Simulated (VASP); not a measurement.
## Quasiparticle energies of CdSe in VASP

Wanted: how far GW moves the Kohn-Sham levels of CdSe. The cell is of the zinc-blende type, one of the forms listed for this formula. The start is a computed cell from the Materials Project.

Method: PBE; plane waves and PAW (Cd_GW, Se_GW), in the first sound run; inputs show where later runs differ, in VASP 6.6.1.

### Step 1. Starting point

It takes space group F-43m (No. 216, cubic). The conventional cell has a = 6.141 Å, b = 6.141 Å, c = 6.141 Å, α = 90.00°, β = 90.00°, γ = 90.00°. Cd has 4 Se at 2.66 Å nearest. Se has 4 Cd at 2.66 Å nearest. Farther neighbours and most contacts between anions are not listed.

As a file:

```xyz
2
Lattice="0.0000 3.0703 3.0703 3.0703 0.0000 3.0703 3.0703 3.0703 0.0000" Properties=species:S:1:pos:R:3 pbc="T T T"
Cd    0.0000    0.0000    0.0000
Se    1.5351    1.5351    1.5351
```

### Step 2. Ground state

The orbitals come from a self-consistent PBE run with a tight EDIFF and a narrow smearing. KPOINTS_OPT adds the bands along a path, which shows whether the mesh holds the band edges.

File INCAR:

```
SYSTEM = CdSe
PREC = Accurate
ENCUT = 300
EDIFF = 1E-08
NELM = 100
ISMEAR = 0
SIGMA = 0.01
LREAL = .FALSE.
ALGO = Normal
GGA = PE
NBANDS = 15
LORBIT = 11
LWAVE = .TRUE.
LCHARG = .FALSE.
KPAR = 8
```

File POSCAR:

```
CdSe
1.0
    0.0000000000      3.0702711986      3.0702711986
    3.0702711986      0.0000000000      3.0702711986
    3.0702711986      3.0702711986      0.0000000000
Cd Se
1 1
Direct
    0.0000000000      0.0000000000      0.0000000000
    0.2500000000      0.2500000000      0.2500000000
```

File KPOINTS:

```
Automatic mesh
0
Gamma
6 6 6
0 0 0
```

File KPOINTS_OPT:

```
Line mode
12
Line-mode
Reciprocal
  0.00000000   0.00000000   0.00000000 GAMMA
  0.50000000   0.00000000   0.50000000 X

  0.50000000   0.00000000   0.50000000 X
  0.50000000   0.25000000   0.75000000 W

  0.50000000   0.25000000   0.75000000 W
  0.37500000   0.37500000   0.75000000 K

  0.37500000   0.37500000   0.75000000 K
  0.00000000   0.00000000   0.00000000 GAMMA

  0.00000000   0.00000000   0.00000000 GAMMA
  0.50000000   0.50000000   0.50000000 L

  0.50000000   0.50000000   0.50000000 L
  0.62500000   0.25000000   0.62500000 U

  0.62500000   0.25000000   0.62500000 U
  0.50000000   0.25000000   0.75000000 W

  0.50000000   0.25000000   0.75000000 W
  0.50000000   0.50000000   0.50000000 L

  0.50000000   0.50000000   0.50000000 L
  0.37500000   0.37500000   0.75000000 K

  0.62500000   0.25000000   0.62500000 U
  0.50000000   0.00000000   0.50000000 X
```

PAW data sets: Cd_GW and Se_GW (PBE family, release 64).

On the command line:

```console
mpirun -np 8 vasp_std
```

Output:

```text
[banner, memory and clock lines left out]
running    8 mpi-ranks, on    1 nodes
 distrk:  each k-point on    1 cores,    8 groups
 distr:  one band on    1 cores,    1 groups

 POSCAR found type information on POSCAR CdSe
 POSCAR found :  2 types and       2 ions
|                                                                             |
|           W    W    AA    RRRRR   N    N  II  N    N   GGGG   !!!           |
|           W    W   A  A   R    R  NN   N  II  NN   N  G    G  !!!           |
|           W    W  A    A  R    R  N N  N  II  N N  N  G       !!!           |
|           W WW W  AAAAAA  RRRRR   N  N N  II  N  N N  G  GGG   !            |
|           WW  WW  A    A  R   R   N   NN  II  N   NN  G    G                |
|           W    W  A    A  R    R  N    N  II  N    N   GGGG   !!!           |
|                                                                             |
|     For optimal performance we recommend to set                             |
|       NCORE = 2 up to number-of-cores-per-socket                            |
|     NCORE specifies how many cores store one orbital (NPAR=cpu/NCORE).      |
|     This setting can greatly improve the performance of VASP for DFT.       |
|     The default, NCORE=1 might be grossly inefficient on modern             |
|     multi-core architectures or massively parallel machines. Do your        |
|     Unfortunately you need to use the default for GW and RPA                |
|     calculations (for HF NCORE is supported but not extensively tested      |
|     yet).                                                                   |
|                                                                             |

 LDA part: xc-table for (Slater+PW92), standard interpolation
 POSCAR, INCAR and KPOINTS ok, starting setup
 FFT: planning ... GRIDC
 FFT: planning ... GRID_SOFT
 FFT: planning ... GRID
 WAVECAR not read
 entering main loop
       N       E                     dE             d eps       ncg     rms          rms(c)
DAV:   1     0.652408516484E+02    0.65241E+02   -0.70452E+03   568   0.739E+02
DAV:   2    -0.247869661498E+01   -0.67720E+02   -0.65774E+02   683   0.221E+02
DAV:   3    -0.586957587080E+01   -0.33909E+01   -0.33827E+01   699   0.473E+01
DAV:   4    -0.590824914830E+01   -0.38673E-01   -0.38669E-01   690   0.447E+00
DAV:   5    -0.590987802393E+01   -0.16289E-02   -0.16289E-02   699   0.971E-01    0.572E+00
DAV:   6    -0.554263854816E+01    0.36724E+00   -0.51808E-01   620   0.870E+00    0.448E+00
DAV:   7    -0.551880182887E+01    0.23837E-01   -0.21046E-01   550   0.298E+00    0.172E+00
DAV:   8    -0.551846698172E+01    0.33485E-03   -0.21109E-02   679   0.167E+00    0.281E-01
DAV:   9    -0.551838981555E+01    0.77166E-04   -0.34384E-03   580   0.770E-01    0.687E-02
DAV:  10    -0.551833390649E+01    0.55909E-04   -0.28623E-04   657   0.211E-01    0.524E-02
DAV:  11    -0.551836942420E+01   -0.35518E-04   -0.20139E-04   553   0.133E-01    0.312E-02
DAV:  12    -0.551836747876E+01    0.19454E-05   -0.22270E-05   634   0.466E-02    0.100E-02
DAV:  13    -0.551836717711E+01    0.30165E-06   -0.18534E-06   686   0.870E-03    0.302E-03
DAV:  14    -0.551836750721E+01   -0.33011E-06   -0.14039E-06   578   0.779E-03    0.256E-03
DAV:  15    -0.551836751728E+01   -0.10063E-07   -0.55384E-08   714   0.219E-03    0.384E-04
DAV:  16    -0.551836759196E+01   -0.74686E-07   -0.30193E-08   585   0.858E-04    0.432E-04
DAV:  17    -0.551836757669E+01    0.15270E-07   -0.45624E-09   443   0.678E-04    0.270E-05
DAV:  18    -0.551836757447E+01    0.22249E-08   -0.62677E-10   373   0.290E-04
   1 F= -.55183676E+01 E0= -.55183676E+01  d E =-.925901E-12
 Start KPOINTS_OPT (optional k-point list driver)
k-point batch [1-16\120]
       N       E                     dE             ncg
DAV:   1    -0.502326747584E+02   -0.46526E+04      552
DAV:   2    -0.116731820226E+04   -0.11171E+04      683
DAV:   3    -0.122215413083E+04   -0.54836E+02      699
DAV:   4    -0.122285867196E+04   -0.70454E+00      655
DAV:   5    -0.122288266659E+04   -0.23995E-01      706
DAV:   6    -0.122288289603E+04   -0.22944E-03      669
DAV:   7    -0.122288290210E+04   -0.60686E-05      711
DAV:   8    -0.122288290220E+04   -0.98067E-07      676
DAV:   9    -0.122288290220E+04   -0.14841E-08      507
[...]
k-point batch [113-120\120]
       N       E                     dE             ncg
DAV:   1     0.366777933856E+04   -0.37423E+04      296
DAV:   2     0.318343056241E+04   -0.48435E+03      345
DAV:   3     0.316049012393E+04   -0.22940E+02      353
DAV:   4     0.316025566522E+04   -0.23446E+00      317
DAV:   5     0.316024681889E+04   -0.88463E-02      374
DAV:   6     0.316024677307E+04   -0.45820E-04      324
DAV:   7     0.316024677185E+04   -0.12164E-05      381
DAV:   8     0.316024677184E+04   -0.67321E-08      307
 writing wavefunctions
```

The job ended after 17 s (8 MPI ranks of AMD EPYC 7R43, shared host; peak memory 1.1 GiB; 2.1 min of CPU time).

The logs omit lines about the potential files and the build; timing stands in the text.

Parts of OUTCAR (step 2):

```text
ion  position               nearest neighbor table
   1  0.000  0.000  0.000-   2 2.66   2 2.66   2 2.66   2 2.66
   2  0.250  0.250  0.250-   1 2.66   1 2.66   1 2.66   1 2.66

  LATTYP: Found a face centered cubic cell.
 ALAT       =     6.1405423972

 Subroutine GETGRP returns: Found 24 space group operations
 (whereof 24 operations were pure point group operations)

The static configuration has the point symmetry T_d .

 Found     16 irreducible k-points:

   k-points           NKPTS =     16   k-points in BZ     NKDIM =     16   number of bands    NBANDS=     15

   dimension x,y,z NGX =    28 NGY =   28 NGZ =   28
   dimension x,y,z NGXF=    56 NGYF=   56 NGZF=   56

   ENCUT  =  300.0 eV  22.05 Ry    4.70 a.u.   6.13  6.13  6.13*2*pi/ulx,y,z

   NELECT =      18.0000    total number of electrons

 k-points in reciprocal lattice and weights: Automatic mesh
   0.00000000  0.00000000  0.00000000       0.005
   0.16666667  0.00000000  0.00000000       0.037
   0.33333333  0.00000000  0.00000000       0.037
   0.50000000  0.00000000  0.00000000       0.019
   0.16666667  0.16666667  0.00000000       0.028
   0.33333333  0.16666667  0.00000000       0.111
   0.50000000  0.16666667  0.00000000       0.111
  -0.33333333  0.16666667  0.00000000       0.111
  -0.16666667  0.16666667  0.00000000       0.056
[...]
-0.33333333  0.33333333  0.16666667       0.111
  -0.33333333  0.50000000  0.16666667       0.056

 average (electrostatic) potential at core
       1 -69.6525       2 -55.4740

 E-fermi :   1.9041

 k-point     1 :       0.0000    0.0000    0.0000
  band No.  band energies     occupation
    ...
      5      -5.6207      2.00000
      6      -5.6207      2.00000
      7       1.8614      2.00000
      8       1.8614      2.00000
      9       1.8614      2.00000
     10       2.3946      0.00000
     11       7.7894      0.00000
     12       7.7894      0.00000
     13       7.7894      0.00000
     14      11.5183      0.00000
    ...

 k-point     2 :       0.1667    0.0000    0.0000
  band No.  band energies     occupation
    ...
      5      -5.6213      2.00000
      6      -5.6213      2.00000
      7       0.1922      2.00000
      8       1.6631      2.00000
      9       1.6631      2.00000
     10       3.7016      0.00000
     11       7.5350      0.00000
     12       8.1006      0.00000
     13       8.1006      0.00000
     14      11.9489      0.00000
    ...

 k-point     3 :       0.3333    0.0000    0.0000
  band No.  band energies     occupation
    ...
      5      -5.6113      2.00000
      6      -5.5990      2.00000
      7      -1.5464      2.00000
      8       1.3112      2.00000
      9       1.3112      2.00000
     10       4.2144      0.00000
     11       8.3412      0.00000
     12       8.3485      0.00000
     13       8.3485      0.00000
     14      11.6408      0.00000
    ...

  Total        0.4300460      0.4300460      0.4300460      0.0000000      0.0000000      0.0000000
  in kB       11.9032421     11.9032421     11.9032421      0.0000000      0.0000000      0.0000000
  external PRESSURE =      11.9032421 kB  Pullay stress =       0.0000000 kB

  energy-cutoff  :      300.00
  volume of cell :       57.88
      direct lattice vectors                 reciprocal lattice vectors
     0.000000000  3.070271199  3.070271199    -0.162852063  0.162852063  0.162852063
     3.070271199  0.000000000  3.070271199     0.162852063 -0.162852063  0.162852063
     3.070271199  3.070271199  0.000000000     0.162852063  0.162852063 -0.162852063

 POSITION                                       TOTAL-FORCE (eV/Angst)
 -----------------------------------------------------------------------------------
      0.00000      0.00000      0.00000        -0.000000     -0.000000     -0.000000
      1.53514      1.53514      1.53514         0.000000      0.000000      0.000000
 -----------------------------------------------------------------------------------
    total drift:                                0.000001      0.000001      0.000001

  FREE ENERGIE OF THE ION-ELECTRON SYSTEM (eV)
  ---------------------------------------------------
  free  energy   TOTEN  =        -5.5183675745 eV

  energy  without entropy=       -5.5183675745  energy(sigma->0) =       -5.51836757

 total charge
# of ion       s       p       d       f       tot
--------------------------------------------------
    1        0.513   0.388   9.686   0.017  10.603
    2        1.433   2.343   0.020   0.000   3.796
--------------------------------------------------
tot          1.945   2.730   9.706   0.017  14.398

[... 3 further parts left out ...]
```

This step gave:

```
free energy (TOTEN)               : -5.518 eV
Fermi energy                      : 1.904 eV
pressure                          : 1.190 GPa
least gap on mesh and path        : 0.5332 eV
least direct gap on mesh and path : 0.5332 eV
```

The highest empty bands on the path are converged less tightly, to about 0.1 eV. Electronic bands along the path, in eV, zero at the valence-band top; v1 is the highest filled band, c1 the lowest empty one:

```tsv
point	v4	v3	v2	v1	c1	c2	c3	c4
Γ	-7.48	0.00	0.00	0.00	0.53	5.93	5.93	5.93
0.55 of the way	-7.45	-2.72	-1.10	-1.10	3.36	4.08	7.79	7.83
X	-7.15	-3.95	-1.76	-1.76	3.19	3.73	8.95	10.04
0.45 of the way	-7.10	-3.91	-1.92	-1.91	3.78	4.16	8.42	8.49
W	-7.03	-3.86	-2.13	-2.09	4.90	5.21	6.40	7.60
0.45 of the way	-7.05	-3.87	-2.31	-1.75	4.33	5.10	7.06	7.93
K	-7.07	-3.89	-2.40	-1.44	3.71	5.08	8.18	8.50
0.45 of the way	-7.42	-3.07	-1.51	-0.49	3.26	5.76	6.22	6.74
Γ	-7.48	0.00	0.00	0.00	0.53	5.93	5.93	5.93
0.55 of the way	-7.48	-2.83	-0.43	-0.43	2.29	6.04	6.46	6.46
L	-7.21	-4.22	-0.71	-0.71	2.34	6.43	6.43	7.32
0.45 of the way	-7.15	-4.07	-1.62	-0.96	3.34	5.66	7.05	7.36
U	-7.07	-3.89	-2.40	-1.44	3.71	5.08	8.18	8.50
0.45 of the way	-7.06	-3.87	-2.33	-1.67	4.16	5.10	7.27	8.03
W	-7.03	-3.86	-2.13	-2.09	4.90	5.21	6.40	7.60
0.45 of the way	-7.12	-3.96	-2.00	-1.24	3.94	5.41	6.69	8.12
L	-7.21	-4.22	-0.71	-0.71	2.34	6.43	6.43	7.32
0.45 of the way	-7.15	-4.07	-1.62	-0.96	3.34	5.66	7.05	7.36
K	-7.07	-3.89	-2.40	-1.44	3.71	5.08	8.18	8.50
jump to U	-7.07	-3.89	-2.40	-1.44	3.71	5.08	8.18	8.50
0.45 of the way	-7.11	-3.93	-2.06	-1.66	3.47	4.17	8.60	9.36
X	-7.15	-3.95	-1.76	-1.76	3.19	3.73	8.95	10.04
```

Of the projections kept (Cd, Se), the largest for each band there; the rest of the weight can lie on other orbitals:

```tsv
point	v4	v3	v2	v1	c1	c2	c3	c4
Γ	Cd 1.00	Se 0.80	Se 0.80	Se 0.80	Cd 0.62	Cd 0.78	Cd 0.78	Cd 0.78
X	Cd 0.94	Cd 0.56	Se 0.77	Se 0.77	Cd 0.70	Cd 0.67	Se 0.77	Cd 0.54
W	Cd 0.94	Cd 0.53	Se 0.71	Se 0.75	Cd 0.51	Se 0.62	Cd 0.71	Se 0.51
K	Cd 0.94	Cd 0.53	Se 0.72	Se 0.77	Cd 0.67	Se 0.54	Se 0.73	Cd 0.54
Γ	Cd 1.00	Se 0.80	Se 0.80	Se 0.80	Cd 0.62	Cd 0.78	Cd 0.78	Cd 0.78
L	Cd 0.96	Se 0.54	Se 0.78	Se 0.78	Cd 0.69	Cd 0.70	Cd 0.70	Se 0.76
```

The cell has a gap of 0.533 eV on mesh and path. Spin-orbit coupling is left out, which can shift or reorder these edges.

### Step 3. Empty bands, pseudo set GW light

The next step needs empty bands that the ground-state run didn't converge, so the Hamiltonian is diagonalised exactly for NBANDS bands, in a single step. LOPTICS writes the k-derivatives of the orbitals (WAVEDER), which give the long-wavelength limit of the screening.

File INCAR:

```
SYSTEM = CdSe
PREC = Accurate
ENCUT = 300
ISMEAR = 0
SIGMA = 0.01
LREAL = .FALSE.
GGA = PE
NBANDS = 376
ALGO = Exact
NELM = 1
LWAVE = .TRUE.
LCHARG = .FALSE.
LOPTICS = .TRUE.
NEDOS = 1000
CSHIFT = 0.1
```

POSCAR is that of step 2.

KPOINTS is that of step 2.

On the command line:

```console
mpirun -np 8 vasp_std
```

Output:

```text
[banner, memory and clock lines left out]
running    8 mpi-ranks, on    1 nodes
 distrk:  each k-point on    8 cores,    1 groups
 distr:  one band on    1 cores,    8 groups

 POSCAR found type information on POSCAR CdSe
 POSCAR found :  2 types and       2 ions
 [... a notice as in an earlier step ...]

 LDA part: xc-table for (Slater+PW92), standard interpolation
 found WAVECAR, reading the header
  number of bands has changed, file:    15 present:   376
  trying to continue reading WAVECAR, but it might fail
 POSCAR, INCAR and KPOINTS ok, starting setup
 FFT: planning ... GRIDC
 FFT: planning ... GRID_SOFT
 FFT: planning ... GRID
 reading WAVECAR
 random initialization beyond band           15
 the WAVECAR file was read successfully
 initial charge from wavefunction
 entering main loop
       N       E                     dE             d eps       ncg     rms          rms(c)
DIA:   1    -0.551836757543E+01   -0.55184E+01    0.00000E+00     0   0.000E+00
   1 F= -.55183676E+01 E0= -.55183676E+01  d E =-.282897E-39
 writing wavefunctions
 optical routines
 imaginary and real dielectric function
 recalculating local potential from charge density
 direction            1
 direction            2
 direction            3
```

Run time: 9.4 s. Hardware: 8 MPI ranks; peak memory 0.93 GiB.

Parts of OUTCAR (step 3):

```text
The static configuration has the point symmetry T_d .

 Found     16 irreducible k-points:

   k-points           NKPTS =     16   k-points in BZ     NKDIM =     16   number of bands    NBANDS=    376

   NELECT =      18.0000    total number of electrons

 E-fermi :   1.9517

 k-point     5 :       0.1667    0.1667    0.0000
  band No.  band energies     occupation
    ...
      5      -5.6361      2.00000
      6      -5.6071      2.00000
      7       0.1807      2.00000
      8       1.3356      2.00000
      9       1.3356      2.00000
     10       4.2464      0.00000
     11       6.7427      0.00000
     12       8.5978      0.00000
     13       8.5978      0.00000
     14      10.4439      0.00000
    ...

  Total        0.4300100      0.4300100      0.4300100      0.0000000     -0.0000000      0.0000000
  in kB       11.9022457     11.9022457     11.9022457      0.0000000     -0.0000000      0.0000000
  external PRESSURE =      11.9022457 kB  Pullay stress =       0.0000000 kB

 POSITION                                       TOTAL-FORCE (eV/Angst)
 -----------------------------------------------------------------------------------
      0.00000      0.00000      0.00000         0.000000      0.000000      0.000000
      1.53514      1.53514      1.53514        -0.000000     -0.000000     -0.000000
 -----------------------------------------------------------------------------------
    total drift:                                0.000001      0.000001      0.000001

  FREE ENERGIE OF THE ION-ELECTRON SYSTEM (eV)
  ---------------------------------------------------
  free  energy   TOTEN  =        -5.5183675754 eV

  energy  without entropy=       -5.5183675754  energy(sigma->0) =       -5.51836758

 plasma frequency squared (from intraband transitions) (eV^2)
  --------------------------------------------------------------------------------------
       0.000      -0.000      -0.000
      -0.000       0.000       0.000
      -0.000       0.000       0.000

[... 13 parts as in an earlier step ...]
```

The gap is read on the k-mesh alone, so it is an upper bound where the band edges lie off the mesh.

Numbers from this step:

| Quantity | Value |
| --- | --- |
| gap on the k-mesh | 0.5332 eV |
| least direct gap on the k-mesh | 0.5332 eV |

WAVECAR now holds 376 bands for 18 electrons. Its independent-particle dielectric tensor has xx, yy, zz = 21.6, 21.6, 21.6 on this mesh, which isn't tested for convergence in mesh or bands and lacks local fields.

[end of part 1 of 3]

[Lines on the potential files, build, host, timing and source positions are cut from VASP's logs without a mark.]

[Logs are printed without paths, hosts, clocks, repeated set-up lines and the standing remarks that a program may print on its own settings, such as how far it seeks lower states.]

[Hosts, paths, dates, database ids (printed as entryN), source tags and the programs' standing remarks are cut or masked in the printed files.]

[Pressures printed for these runs are not shown converged in the cutoff: they can be off by several GPa and have the wrong sign.]

[In band tables of VASP the shares of atoms and orbitals are scaled to a sum of 1 inside the atoms' spheres.]
